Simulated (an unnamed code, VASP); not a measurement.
**RbH in two plane-wave programs**

One calculation is typed for both programs; each brings its own data sets and cutoff. How far apart do they land? The cell is taken from a series of VASP runs on this material, whose earlier steps may have relaxed, scaled or displaced it; both programs get it as it stands.

Calculated with the unnamed code; plane waves, with VASP 6.6.1 beside it; elastic constants at LDA and zone-centre phonons at LDA.

### 1. Starting point

It takes space group Fm-3m (No. 225, cubic). The conventional cell has a = 5.786 Å, b = 5.786 Å, c = 5.786 Å, α = 90.00°, β = 90.00°, γ = 90.00°. Rb has 6 H at 2.89 Å nearest. H has 6 Rb at 2.89 Å nearest. Farther neighbours are not listed.

### 2. VASP: elastic constants, LDA

Elastic constants are differences of stresses under small strains, so they test the stress and the mesh.

Lines of VASP's logs that name or quote its potential files are left out.

INCAR

```
SYSTEM = RbH
PREC = Accurate
ENCUT = 700
EDIFF = 1E-08
NELM = 100
ISMEAR = 0
SIGMA = 0.03
LREAL = .FALSE.
ALGO = Normal
GGA = CA
NBANDS = 11
LORBIT = 11
LWAVE = .FALSE.
LCHARG = .FALSE.
KPAR = 4
IBRION = 6
NFREE = 2
POTIM = 0.015
ISIF = 3
NSW = 1
```

POSCAR

```
RbH
1.0
    0.0000000000      2.8928671574      2.8928671574
    2.8928671574      0.0000000000      2.8928671574
    2.8928671574      2.8928671574      0.0000000000
Rb H
1 1
Direct
    0.0000000000      0.0000000000      0.0000000000
    0.5000000000      0.5000000000      0.5000000000
```

KPOINTS

```
Automatic mesh
0
Gamma
8 8 8
0 0 0
```

The projector-augmented-wave data sets are Rb_sv and H (LDA family, release 64).

Command:

```
> mpirun -np 4 vasp_std
```

Numbers of over 12 decimals in the logs are rounded to 6 here.

What it wrote:

```text
[banner, memory and clock lines left out]
running    4 mpi-ranks, on    1 nodes
 distrk:  each k-point on    1 cores,    4 groups
 distr:  one band on    1 cores,    1 groups

 POSCAR found type information on POSCAR RbH
 POSCAR found :  2 types and       2 ions
 LDA part: xc-table for (Slater(with rela. corr.)+CA(PZ))
 , standard interpolation
 POSCAR, INCAR and KPOINTS ok, starting setup
 FFT: planning ... GRIDC
 FFT: planning ... GRID_SOFT
 FFT: planning ... GRID
 WAVECAR not read
 entering main loop
       N       E                     dE             d eps       ncg     rms          rms(c)
DAV:   1     0.381350366567E+02    0.38135E+02   -0.53901E+03   638   0.995E+02
DAV:   2    -0.351587987386E+01   -0.41651E+02   -0.40188E+02   774   0.145E+02
DAV:   3    -0.561513714161E+01   -0.20993E+01   -0.20931E+01   856   0.314E+01
DAV:   4    -0.567910055067E+01   -0.63963E-01   -0.63926E-01   859   0.457E+00
DAV:   5    -0.568068448905E+01   -0.15839E-02   -0.15839E-02   853   0.522E-01    0.433E+00
DAV:   6    -0.509575659844E+01    0.58493E+00   -0.47150E-01   700   0.292E+00    0.260E+00
DAV:   7    -0.495752766541E+01    0.13823E+00   -0.41160E-01   730   0.259E+00    0.143E+00
DAV:   8    -0.496567483122E+01   -0.81472E-02   -0.48826E-02   733   0.114E+00    0.351E-01
DAV:   9    -0.496453730617E+01    0.11375E-02   -0.18480E-03   748   0.230E-01    0.181E-01
DAV:  10    -0.496453412004E+01    0.31861E-05   -0.57998E-04   760   0.118E-01    0.138E-02
DAV:  11    -0.496454194886E+01   -0.78288E-05   -0.38887E-05   752   0.346E-02    0.305E-02
DAV:  12    -0.496454084155E+01    0.11073E-05   -0.10148E-05   782   0.128E-02    0.975E-03
DAV:  13    -0.496454037292E+01    0.46863E-06   -0.16042E-06   728   0.485E-03    0.257E-03
DAV:  14    -0.496454034076E+01    0.32151E-07   -0.21809E-07   744   0.181E-03    0.131E-03
DAV:  15    -0.496454034120E+01   -0.43713E-09   -0.10583E-08   629   0.474E-04
   1 F= -.49645403E+01 E0= -.49645403E+01  d E =-.177245E-15
[... from here on, the cycles between the ionic steps are left out ...]
   2 F= -.49635987E+01 E0= -.49635987E+01  d E =-.343288E-11
   3 F= -.49630451E+01 E0= -.49630451E+01  d E =-.152226E-29
   8 F= -.49642849E+01 E0= -.49642849E+01  d E =-.274041E-14
   9 F= -.49642849E+01 E0= -.49642849E+01  d E =-.263613E-14
  10 F= -.49642849E+01 E0= -.49642849E+01  d E =-.270232E-14
  11 F= -.49642849E+01 E0= -.49642849E+01  d E =-.270219E-14
  12 F= -.49642849E+01 E0= -.49642849E+01  d E =-.272765E-14
  13 F= -.49642849E+01 E0= -.49642849E+01  d E =-.254151E-14
  14 F= -.49644433E+01 E0= -.49644433E+01  d E =-.192740E-15
  15 F= -.49644433E+01 E0= -.49644433E+01  d E =-.192533E-15
  16 F= -.49644431E+01 E0= -.49644431E+01  d E =-.192641E-15
 Finite differences progress:
  Degree of freedom:   8/  8
  Displacement:        1/  2
  Total:              15/ 16
 bond charge predicted
       N       E                     dE             d eps       ncg     rms          rms(c)
DAV:   1    -0.496487266218E+01   -0.42957E-03   -0.22240E-01  1298   0.182E+00    0.114E-01
DAV:   2    -0.496460299416E+01    0.26967E-03   -0.10101E-03  1495   0.165E-01    0.656E-02
DAV:   3    -0.496444271995E+01    0.16027E-03   -0.31354E-04  1455   0.650E-02    0.481E-03
DAV:   4    -0.496444294586E+01   -0.22591E-06   -0.44077E-06  1553   0.141E-02    0.230E-03
DAV:   5    -0.496444307934E+01   -0.13348E-06   -0.48214E-07  1503   0.530E-03    0.756E-04
DAV:   6    -0.496444309646E+01   -0.17119E-07   -0.52204E-08  1484   0.179E-03    0.328E-04
DAV:   7    -0.496444310280E+01   -0.63386E-08   -0.56700E-09  1388   0.481E-04
  17 F= -.49644431E+01 E0= -.49644431E+01  d E =-.192632E-15
 Finite differences progress:
  Degree of freedom:   8/  8
  Displacement:        2/  2
  Total:              16/ 16
```

Parts of OUTCAR (step 2):

```text
ion  position               nearest neighbor table
   1  0.000  0.000  0.000-   2 2.89   2 2.89   2 2.89   2 2.89   2 2.89   2 2.89
   2  0.500  0.500  0.500-   1 2.89   1 2.89   1 2.89   1 2.89   1 2.89   1 2.89

  LATTYP: Found a face centered cubic cell.
 ALAT       =     5.7857343148

 Subroutine GETGRP returns: Found 48 space group operations
 (whereof 48 operations were pure point group operations)

The static configuration has the point symmetry O_h .

 Found     29 irreducible k-points:

   k-points           NKPTS =     29   k-points in BZ     NKDIM =     29   number of bands    NBANDS=     11

   dimension x,y,z NGX =    36 NGY =   36 NGZ =   36
   dimension x,y,z NGXF=    72 NGYF=   72 NGZF=   72

   ENCUT  =  700.0 eV  51.45 Ry    7.17 a.u.   8.83  8.83  8.83*2*pi/ulx,y,z

   NELECT =      10.0000    total number of electrons

 k-points in reciprocal lattice and weights: Automatic mesh
   0.00000000  0.00000000  0.00000000       0.002
   0.12500000  0.00000000  0.00000000       0.016
   0.25000000  0.00000000  0.00000000       0.016
   0.37500000  0.00000000  0.00000000       0.016
   0.50000000  0.00000000  0.00000000       0.008
   0.12500000  0.12500000  0.00000000       0.012
   0.25000000  0.12500000  0.00000000       0.047
   0.37500000  0.12500000  0.00000000       0.047
   0.50000000  0.12500000  0.00000000       0.047
[...]
-0.37500000  0.50000000  0.12500000       0.023
  -0.25000000  0.50000000  0.25000000       0.012

 average (electrostatic) potential at core
       1 -38.0255       2 -33.5055

 E-fermi :  -0.6207

 k-point     1 :       0.0000    0.0000    0.0000
  band No.  band energies     occupation
      1     -26.8470      2.00000
      2     -10.7116      2.00000
      3     -10.7116      2.00000
      4     -10.7116      2.00000
      5      -3.0958      2.00000
      6       5.8541      0.00000
      7       5.8541      0.00000
      8       5.8542      0.00000
      9       6.3425      0.00000
     10       7.9447      0.00000
    ...

 k-point     2 :       0.1250    0.0000    0.0000
  band No.  band energies     occupation
      1     -26.8372      2.00000
      2     -10.8370      2.00000
      3     -10.7238      2.00000
      4     -10.7238      2.00000
      5      -2.8171      2.00000
      6       5.0875      0.00000
      7       5.9703      0.00000
      8       5.9707      0.00000
      9       6.1487      0.00000
     10       7.5465      0.00000
    ...

 k-point     3 :       0.2500    0.0000    0.0000
  band No.  band energies     occupation
      1     -26.8133      2.00000
      2     -11.1180      2.00000
      3     -10.7532      2.00000
      4     -10.7532      2.00000
      5      -2.1072      2.00000
      6       3.5801      0.00000
      7       5.8337      0.00000
      8       5.8345      0.00000
      9       6.2646      0.00000
     10       7.6420      0.00000
    ...

  Total        0.0151001      0.0138229      0.0138229      0.0000000      0.0000000      0.0000000
  in kB        0.4996589      0.4573974      0.4573974      0.0000000      0.0000000      0.0000000
  external PRESSURE =       0.4714845 kB  Pullay stress =       0.0000000 kB

  energy-cutoff  :      700.00
  volume of cell :       48.42
      direct lattice vectors                 reciprocal lattice vectors
     0.000000000  2.892867157  2.892867157    -0.172838908  0.172838908  0.172838908
     2.892867157  0.000000000  2.892867157     0.172838908 -0.172838908  0.172838908
     2.892867157  2.892867157  0.000000000     0.172838908  0.172838908 -0.172838908

 POSITION                                       TOTAL-FORCE (eV/Angst)
 -----------------------------------------------------------------------------------
      0.00000      0.00000      0.00000        -0.012949      0.000000      0.000000
      2.87787      2.89287      2.89287         0.012949      0.000000      0.000000
 -----------------------------------------------------------------------------------
    total drift:                                0.000014      0.000000      0.000000

  FREE ENERGIE OF THE ION-ELECTRON SYSTEM (eV)
  ---------------------------------------------------
  free  energy   TOTEN  =        -4.9644431028 eV

  energy  without entropy=       -4.9644431028  energy(sigma->0) =       -4.96444310

  SYMMETRIZED ELASTIC MODULI (kBar)
 Direction    XX          YY          ZZ          XY          YZ          ZX
 --------------------------------------------------------------------------------
 XX         357.7654     45.2678     45.2678     -0.0000      0.0000     -0.0000
 YY          45.2678    357.7654     45.2678     -0.0000     -0.0000     -0.0000
 ZZ          45.2678     45.2678    357.7654      0.0000      0.0000     -0.0000
 XY          -0.0000     -0.0000      0.0000     76.0087     -0.0000     -0.0000
 YZ           0.0000     -0.0000      0.0000     -0.0000     76.0087     -0.0000
 ZX          -0.0000     -0.0000     -0.0000     -0.0000     -0.0000     76.0087
 --------------------------------------------------------------------------------

 Eigenvectors and eigenvalues of the dynamical matrix
 ----------------------------------------------------

   1 f  =   14.611713 THz    91.808103 2PiTHz  487.394298 cm-1    60.429164 meV
             X         Y         Z           dx          dy          dz
      0.000000  0.000000  0.000000     0.000000    0.107478    0.000000
      2.892867  2.892867  2.892867     0.000000   -0.994207    0.000000

   2 f  =   14.611713 THz    91.808103 2PiTHz  487.394298 cm-1    60.429164 meV
             X         Y         Z           dx          dy          dz
      0.000000  0.000000  0.000000    -0.107478    0.000000    0.000000
      2.892867  2.892867  2.892867     0.994207    0.000000    0.000000

   3 f  =   14.611713 THz    91.808103 2PiTHz  487.394298 cm-1    60.429164 meV
             X         Y         Z           dx          dy          dz
      0.000000  0.000000  0.000000     0.000000    0.000000   -0.107478
      2.892867  2.892867  2.892867     0.000000    0.000000    0.994207

   4 f/i=    0.000921 THz     0.005786 2PiTHz    0.030718 cm-1     0.003809 meV
             X         Y         Z           dx          dy          dz
      0.000000  0.000000  0.000000     0.000000   -0.994207    0.000000
      2.892867  2.892867  2.892867     0.000000   -0.107478    0.000000

   5 f/i=    0.000921 THz     0.005786 2PiTHz    0.030718 cm-1     0.003809 meV
             X         Y         Z           dx          dy          dz
      0.000000  0.000000  0.000000     0.994207    0.000000    0.000000
      2.892867  2.892867  2.892867     0.107478    0.000000    0.000000

   6 f/i=    0.000921 THz     0.005786 2PiTHz    0.030718 cm-1     0.003809 meV
             X         Y         Z           dx          dy          dz
      0.000000  0.000000  0.000000     0.000000    0.000000    0.994207
      2.892867  2.892867  2.892867     0.000000    0.000000    0.107478

 ELASTIC MODULI CONTR FROM IONIC RELAXATION (kBar)
 Direction    XX          YY          ZZ          XY          YZ          ZX
 --------------------------------------------------------------------------------
 XX           0.0000      0.0000      0.0000      0.0000      0.0000      0.0000
 YY           0.0000      0.0000      0.0000      0.0000      0.0000      0.0000
 ZZ           0.0000      0.0000      0.0000      0.0000      0.0000      0.0000
 XY           0.0000      0.0000      0.0000      0.0000      0.0000      0.0000
 YZ           0.0000      0.0000      0.0000      0.0000      0.0000      0.0000
 ZX           0.0000      0.0000      0.0000      0.0000      0.0000      0.0000
 --------------------------------------------------------------------------------

 TOTAL ELASTIC MODULI (kBar)
 Direction    XX          YY          ZZ          XY          YZ          ZX
 --------------------------------------------------------------------------------
 XX         357.7654     45.2678     45.2678     -0.0000      0.0000     -0.0000
 YY          45.2678    357.7654     45.2678     -0.0000     -0.0000     -0.0000
 ZZ          45.2678     45.2678    357.7654      0.0000      0.0000     -0.0000
 XY          -0.0000     -0.0000      0.0000     76.0087     -0.0000     -0.0000
 YZ           0.0000     -0.0000      0.0000     -0.0000     76.0087     -0.0000
 ZX          -0.0000     -0.0000     -0.0000     -0.0000     -0.0000     76.0087
 --------------------------------------------------------------------------------

 total charge
# of ion       s       p       d       tot
------------------------------------------
    1        1.950   5.323   0.033   7.306
    2        0.480   0.000   0.000   0.480
--------------------------------------------------
tot          2.430   5.324   0.033   7.787

[... 3 further parts left out ...]
```

CONTCAR:

```
RbH
   1.00000000000000
     0.0000000000000000    2.8928671574000000    2.8928671574000000
     2.8928671574000000    0.0000000000000000    2.8928671574000000
     2.8928671574000000    2.8928671574000000    0.0000000000000000
  Rb              H
     1     1
Direct
     0.0000000000000000    0.0000000000000000    0.0000000000000000
     0.5025925836175418    0.4974074163824581    0.4974074163824581
```

(Part 1 of 2 ends here.)

[Lines on the potential files, build, host, timing and source positions are cut from VASP's logs without a mark.]

[Logs are printed without paths, hosts, clocks, repeated set-up lines and the standing remarks that a program may print on its own settings, such as how far it seeks lower states.]

[Hosts, paths, dates, database ids (printed as entryN), source tags and the programs' standing remarks are cut or masked in the printed files.]
